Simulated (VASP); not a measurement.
TlF, 10 atoms in the cell. The cell holds a slab with vacuum, 10 atoms: a = 4.098 Å, b = 4.098 Å, c = 25.360 Å, α = 90.00°, β = 90.00°, γ = 84.21°.  The cell isn't the ideal one: the (1 0 0) slab of TlF, cut from the database cell, not relaxed.

```yaml
Program: VASP 6.6.1
Task: single point
Functional: PBE
Potentials_or_basis: VASP PAW PBE potentials, release 64 (Tl_d, F)
Cutoff: 520 eV
k_mesh: 7 × 7 × 1
Occupations: fermi-dirac, width 0.05 eV
Spin: no spin polarisation
Dipole_correction: yes
Further_INCAR_settings: ALGO = Normal; EDIFF = 1e-07; NBANDS = 61
```

Potentials or basis: VASP PAW PBE potentials, release 64 (Tl_d, F).

Launch:

```bash
$ cat potpaw_PBE.64/Tl_d/POTCAR potpaw_PBE.64/F/POTCAR > POTCAR
$ mpirun -np 1 vasp_std > vasp.out
```

Hardware: 1 thread of Intel(R) Xeon(R) 6975P-C (Granite Rapids) (shared host).

Q: How long does it take, and how much memory?

A: It took 7.5 min on 1 thread of Intel(R) Xeon(R) 6975P-C (Granite Rapids), with other jobs on the host, peak memory 0.6 GiB. Counts: scf iterations 25, k points 16.
